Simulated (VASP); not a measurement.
# LuPd (Pm-3m) in VASP: further runs

Aim: see how the results for LuPd move with the level of theory and the settings. Levels: AM05, PBEsol+rVV10, LDA+U. Tasks: band structure, optical spectrum.

All numbers are computed with VASP 6.6.1; they aren't measurements. Logs are shortened: lines on timing, memory, paths and dates and some standing lists are left out, and cuts for length are marked.

## Step 1: The structure

The structure is cubic, space group Pm-3m (No. 221). The conventional cell has a = 3.415 Å, b = 3.415 Å, c = 3.415 Å, α = 90.00°, β = 90.00°, γ = 90.00°. Lu (site symmetry m-3m) is surrounded by 8 Pd at 2.96 Å. Around Pd (site symmetry m-3m) lie 8 Lu at 2.96 Å.

## Step 2: Band structure, AM05, spin-orbit coupling, no magnetisation

Input file run.py:

```python
from ase.calculators.vasp import Vasp
from ase.dft.bandgap import bandgap
from ase.spacegroup import crystal

atoms = crystal(
    ['Lu', 'Pd'],
    basis=[[0.0, 0.0, 0.0], [0.5, 0.5, 0.5]],
    spacegroup=221,
    setting=1,
    cellpar=[3.415, 3.415, 3.415, 90.0, 90.0, 90.0],
    primitive_cell=True,
)
calc = Vasp(
    directory='calc',
    xc='am05',
    pp='PBE',
    setups={'base': 'minimal'},
    prec='Accurate',
    encut=520,
    ediff=1e-06,
    ismear=1,
    sigma=0.1,
    lreal=False,
    lasph=True,
    nelm=60,
    algo='Fast',
    isif=2,
    lwave=False,
    lcharg=True,
    lorbit=11,
    lsorbit=True,
    gga_compat=False,
    lmaxmix=4,
    kpts=[6, 6, 6],
    gamma=True,
    nbands=47,
)
atoms.calc = calc

print('energy (eV):', atoms.get_potential_energy())
print('free energy (eV):', atoms.get_potential_energy(force_consistent=True))
efermi = calc.get_fermi_level()
print('Fermi level (eV):', efermi)
path = atoms.cell.bandpath(npoints=40, eps=1e-4)
print('path:', path.path)
calc.set(kpts=path.kpts, reciprocal=True, icharg=11, isym=0, lcharg=False)
calc.calculate(atoms)
print('gap on the path (eV):', bandgap(calc, efermi=efermi)[0])
print('direct gap on the path (eV):', bandgap(calc, efermi=efermi, direct=True)[0])
```

Potentials or basis: VASP PAW PBE potentials, release 64 (Lu, Pd).

Command:

```
$ python run.py
```

Output:

```text
energy (eV): -12.9495409
free energy (eV): -12.94881411
Fermi level (eV): 6.00340504
path: GXMGRX,MR
gap on the path (eV): 0.0
direct gap on the path (eV): 0.0
```

OUTCAR:

```text
ENCUT = 520.000000
   EDIFF = 1.00e-06
   GGA = AM
   PREC = Accurate
   ICHARG = 11
   ISIF = 2
   ISMEAR = 1
   ISYM = 0
   LORBIT = 11
   NELM = 60
   LASPH = .TRUE.
   LSORBIT = .TRUE.
   LREAL = .FALSE.

 ion  position               nearest neighbor table
   1  0.000  0.000  0.000-   2 2.96   2 2.96   2 2.96   2 2.96   2 2.96   2 2.96   2 2.96   2 2.96

   2  0.500  0.500  0.500-   1 2.96   1 2.96   1 2.96   1 2.96   1 2.96   1 2.96   1 2.96   1 2.96

IMPORTANT INFORMATION: All symmetrisations will be switched off!
NOSYMM: (Re-)initialisation of all symmetry stuff for point group C_1.

----------------------------------------------------------------------------------------

                                     Primitive cell

  volume of cell :      39.8265

  direct lattice vectors                    reciprocal lattice vectors
     3.415000000  0.000000000  0.000000000     0.292825769  0.000000000  0.000000000
     0.000000000  3.415000000  0.000000000     0.000000000  0.292825769  0.000000000
     0.000000000  0.000000000  3.415000000     0.000000000  0.000000000  0.292825769

  length of vectors
     3.415000000  3.415000000  3.415000000     0.292825769  0.292825769  0.292825769

  position of ions in fractional coordinates (direct lattice)
     0.000000000  0.000000000  0.000000000
     0.500000000  0.500000000  0.500000000

  ion indices of the primitive-cell ions
   primitive index   ion index
                 1           1
                 2           2

----------------------------------------------------------------------------------------

 KPOINTS: KPOINTS created by Atomic Simulation Env

Read explicit list of k-points.

 Found     40 k-points:

 Following reciprocal coordinates:
            Coordinates               Weight
  0.000000  0.000000  0.000000      0.025000
  0.000000  0.125000  0.000000      0.025000
  0.000000  0.250000  0.000000      0.025000
  0.000000  0.375000  0.000000      0.025000
  0.000000  0.500000  0.000000      0.025000
  0.125000  0.500000  0.000000      0.025000
[... 16 lines left out ...]
  0.388889  0.388889  0.388889      0.025000
  0.444444  0.444444  0.444444      0.025000
 [... further k-points ...]
   k-points           NKPTS =     40   k-points in BZ     NKDIM =     40   number of bands    NBANDS=     47
   number of dos      NEDOS =    301   number of ions     NIONS =      2
   total plane-waves  NPLWV =  21952
   dimension x,y,z NGX =    28 NGY =   28 NGZ =   28
   dimension x,y,z NGXF=    56 NGYF=   56 NGZF=   56
   ions per type =               1   1
   NGX,Y,Z   is equivalent  to a cutoff of  13.63, 13.63, 13.63 a.u.
   NGXF,Y,Z  is equivalent  to a cutoff of  27.26, 27.26, 27.26 a.u.
 SYSTEM =  unknown system
   PREC   = accura    normal or accurate (medium, high low for compatibility)
   ISTART =      0    job   : 0-new  1-cont  2-samecut
   ICHARG =     11    charge: 1-file 2-atom 10-const
[... 51 lines left out ...]
  free energy    TOTEN  =       -12.91139654 eV

  energy without entropy =      -12.90961272  energy(sigma->0) =      -12.91080194

 E-fermi :   4.9428     XC(G=0): -12.2035

 val. band max:        4.9165026709   @ k =   0.5000   0.5000   0.1667
 cond. band min:       4.9583665683   @ k =   0.5000   0.5000   0.3333
 fundamental gap:      0.0418638974
 Fermi energy:         4.9427747647

 k-point     1 :       0.0000    0.0000    0.0000
  band No.  band energies     occupation
      1     -50.6146      1.00000
      2     -50.6142      1.00000
      3     -25.4251      1.00000
      4     -25.4251      1.00000
      5     -19.1595      1.00000
      6     -19.1594      1.00000
[... 1189 lines left out ...]
     46      12.4683      0.00000
     47      14.0650      0.00000

 [... further k-points ...]

------------------------ aborting loop because EDIFF is reached ----------------------------------------

  FORCE on cell =-STRESS in cart. coord.  units (eV):
  Direction    XX          YY          ZZ          XY          YZ          ZX
  --------------------------------------------------------------------------------------
  -------------------------------------------------------------------------------------
  Total       -0.3335657      7.1769743      0.8808394      1.3858802      0.4000249      0.1629249
  in kB      -13.4189896    288.7219813     35.4352250     55.7524740     16.0925725      6.5542925
  external PRESSURE =     103.5794055 kB  Pullay stress =       0.0000000 kB

 VOLUME and BASIS-vectors are now :
 -----------------------------------------------------------------------------
  energy-cutoff  :      520.00
  volume of cell :       39.83
      direct lattice vectors                 reciprocal lattice vectors
     3.415000000  0.000000000  0.000000000     0.292825769  0.000000000  0.000000000
     0.000000000  3.415000000  0.000000000     0.000000000  0.292825769  0.000000000
     0.000000000  0.000000000  3.415000000     0.000000000  0.000000000  0.292825769

 POSITION                                       TOTAL-FORCE (eV/Angst)
 -----------------------------------------------------------------------------------
      0.00000      0.00000      0.00000         0.000048      0.000129      0.000091
      1.70750      1.70750      1.70750        -0.000048     -0.000129     -0.000091
 -----------------------------------------------------------------------------------
    total drift:                                0.000123      0.000191      0.000192

  FREE ENERGIE OF THE ION-ELECTRON SYSTEM (eV)
  ---------------------------------------------------
  free  energy   TOTEN  =       -12.9113965443 eV

  energy  without entropy=      -12.9096127198  energy(sigma->0) =      -12.91080194

 Spin-Orbit-Coupling matrix elements

 Ion:    1  E_soc:     -1.4358818
 l=   1
     0.0000000    -0.2288390    -0.2344924
    -0.2288390     0.0000000    -0.2274826
    -0.2344924    -0.2274826     0.0000000
 l=   2
     0.0000000    -0.0005499     0.0000000    -0.0004977    -0.0026372
    -0.0005499     0.0000000    -0.0018148    -0.0009255    -0.0005175
     0.0000000    -0.0018148     0.0000000    -0.0018125     0.0000000
    -0.0004977    -0.0009255    -0.0018125     0.0000000    -0.0005338
    -0.0026372    -0.0005175     0.0000000    -0.0005338     0.0000000
 l=   3
     0.0000000    -0.0006656     0.0000000     0.0000000     0.0000000    -0.0006131    -0.0038852
    -0.0006656     0.0000000    -0.0011691     0.0000000    -0.0011435    -0.0016161    -0.0006332
     0.0000000    -0.0011691     0.0000000    -0.0025442    -0.0004513    -0.0009985     0.0000000
     0.0000000     0.0000000    -0.0025442     0.0000000    -0.0025298     0.0000000     0.0000000
     0.0000000    -0.0011435    -0.0004513    -0.0025298     0.0000000    -0.0010133     0.0000000
    -0.0006131    -0.0016161    -0.0009985     0.0000000    -0.0010133     0.0000000    -0.0005752
    -0.0038852    -0.0006332     0.0000000     0.0000000     0.0000000    -0.0005752     0.0000000

 Ion:    2  E_soc:     -0.0701531
 l=   1
     0.0000000    -0.0023468    -0.0011170
    -0.0023468     0.0000000    -0.0018535
    -0.0011170    -0.0018535     0.0000000
 l=   2
     0.0000000    -0.0020805     0.0000000    -0.0022769    -0.0084134
    -0.0020805     0.0000000    -0.0055580    -0.0021193    -0.0018076
     0.0000000    -0.0055580     0.0000000    -0.0056679     0.0000000
    -0.0022769    -0.0021193    -0.0056679     0.0000000    -0.0018355
    -0.0084134    -0.0018076     0.0000000    -0.0018355     0.0000000
 l=   3
     0.0000000     0.0000000     0.0000000     0.0000000     0.0000000     0.0000000     0.0000000
     0.0000000     0.0000000     0.0000000     0.0000000     0.0000000     0.0000000     0.0000000
     0.0000000     0.0000000     0.0000000     0.0000000     0.0000000     0.0000000     0.0000000
     0.0000000     0.0000000     0.0000000     0.0000000     0.0000000     0.0000000     0.0000000
     0.0000000     0.0000000     0.0000000     0.0000000     0.0000000     0.0000000     0.0000000
     0.0000000     0.0000000     0.0000000     0.0000000     0.0000000     0.0000000     0.0000000
     0.0000000     0.0000000     0.0000000     0.0000000     0.0000000     0.0000000     0.0000000

 total charge

# of ion       s       p       d       f       tot
--------------------------------------------------
    1        2.277   6.058   0.947  13.978  23.261
    2        0.529   0.403   8.584   0.000   9.515
--------------------------------------------------
tot          2.805   6.461   9.531  13.978  32.776

 magnetization (x)

# of ion       s       p       d       f       tot
--------------------------------------------------
    1        0.000  -0.000  -0.000   0.000   0.000
    2       -0.000  -0.000  -0.000   0.000  -0.000
--------------------------------------------------
tot          0.000  -0.000  -0.000   0.000  -0.000

 magnetization (y)

# of ion       s       p       d       f       tot
--------------------------------------------------
    1        0.000  -0.000  -0.000   0.000   0.000
    2       -0.000  -0.000  -0.000   0.000  -0.000
--------------------------------------------------
tot          0.000  -0.000  -0.000   0.000  -0.000

 magnetization (z)

# of ion       s       p       d       f       tot
--------------------------------------------------
    1        0.000  -0.000  -0.000   0.000   0.000
    2       -0.000  -0.000  -0.000   0.000  -0.000
--------------------------------------------------
tot          0.000  -0.000  -0.000   0.000  -0.000
```

INCAR:

```text
ENCUT = 520.000000
SIGMA = 0.100000
EDIFF = 1.00e-06
ALGO = Fast
GGA = AM
PREC = Accurate
ICHARG = 11
ISIF = 2
ISMEAR = 1
ISYM = 0
LMAXMIX = 4
LORBIT = 11
NBANDS = 47
NELM = 60
LASPH = .TRUE.
LCHARG = .FALSE.
LWAVE = .FALSE.
LSORBIT = .TRUE.
GGA_COMPAT = .FALSE.
LREAL = .FALSE.
```

It took 7.5 min on 1 thread of Intel Xeon 6975P-C (Granite Rapids), shared host; peak memory 0.31 GiB.

Caveat: the log is that of the step along the path at fixed density, whose energy, stress, charges and moments have no meaning; the PAW data sets were made with another functional, which shifts forces and pressure a little.

(Part 1 of 2 ends here.)
